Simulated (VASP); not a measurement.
Set up this calculation in VASP 6.6.1, as the native input.

```
Task                   : single point
Functional             : PBE
Potentials or basis    : VASP PAW PBE potentials, release 64 (Ir, Si, Pt)
Cutoff                 : 520 eV
k mesh                 : 6 × 10 × 6
Occupations            : gaussian, width 0.1 eV
Spin                   : no spin polarisation
Dipole correction      : no
Further INCAR settings : ALGO = Fast; EDIFF = 1e-06; NBANDS = 58
```

The structure of SiIrPt lies in POSCAR:

```
SiIrPt
1.0
    5.6109690165      0.0000000000      0.0000000000
    0.0000000000      3.6677647425      0.0000000000
    0.0000000000      0.0000000000      7.0384277899
Ir Si Pt
4 4 4
Direct
    0.5189757434      0.2500000000      0.8375102856
    0.4810242566      0.7500000000      0.1624897144
    0.9810242566      0.7500000000      0.3375102856
    0.0189757434      0.2500000000      0.6624897144
    0.7695905580      0.2500000000      0.1235476010
    0.2304094420      0.7500000000      0.8764523990
    0.7304094420      0.7500000000      0.6235476010
    0.2695905580      0.2500000000      0.3764523990
    0.6500820408      0.2500000000      0.4333756229
    0.3499179592      0.7500000000      0.5666243771
    0.8499179592      0.7500000000      0.9333756229
    0.1500820408      0.2500000000      0.0666243771
```

The cell comes from a database or a generator and needn't be the stable form of this composition.

The cell isn't the ideal one: Ta replaced by Ir, lengths x 0.958, strained and moved within the space group.

These files were run (other wordings do the same):

INCAR

```
SYSTEM = SiIrPt
  PREC = Accurate
  ENCUT = 520
  EDIFF = 1E-6
  ISMEAR = 0
  SIGMA = 0.1
  LREAL = .FALSE.
  LASPH = .TRUE.
  NELM = 100
  ALGO = Fast
  ISIF = 2
  LWAVE = .FALSE.
  LCHARG = .FALSE.
  GGA = PE
  NBANDS = 58
```

KPOINTS

```
Automatic mesh
0
G
  6 10 6
  0 0 0
```

Potentials or basis: VASP PAW PBE potentials, release 64 (Ir, Si, Pt).

Run with:

```console
$ cat potpaw_PBE.64/Ir/POTCAR potpaw_PBE.64/Si/POTCAR potpaw_PBE.64/Pt/POTCAR > POTCAR
$ mpirun -np 1 vasp_std > vasp.out
```

Results of the run:

```
Pressure               : 70.6 GPa
Largest force          : 3.525 eV/Å
Band gap on the k mesh : none (metal or under the smearing width)
```

Caveat: the cell as given lies far from equilibrium; so large a pressure means that the cell lies far from this level's equilibrium, or that cutoff or potentials fall short; forces of over 1 eV/Å show positions far from the minimum, so gaps and moduli don't describe the material at rest.

It took 8.2 min on 1 thread of Intel(R) Xeon(R) 6975P-C (Granite Rapids), on a shared host, peak memory 0.7 GiB.
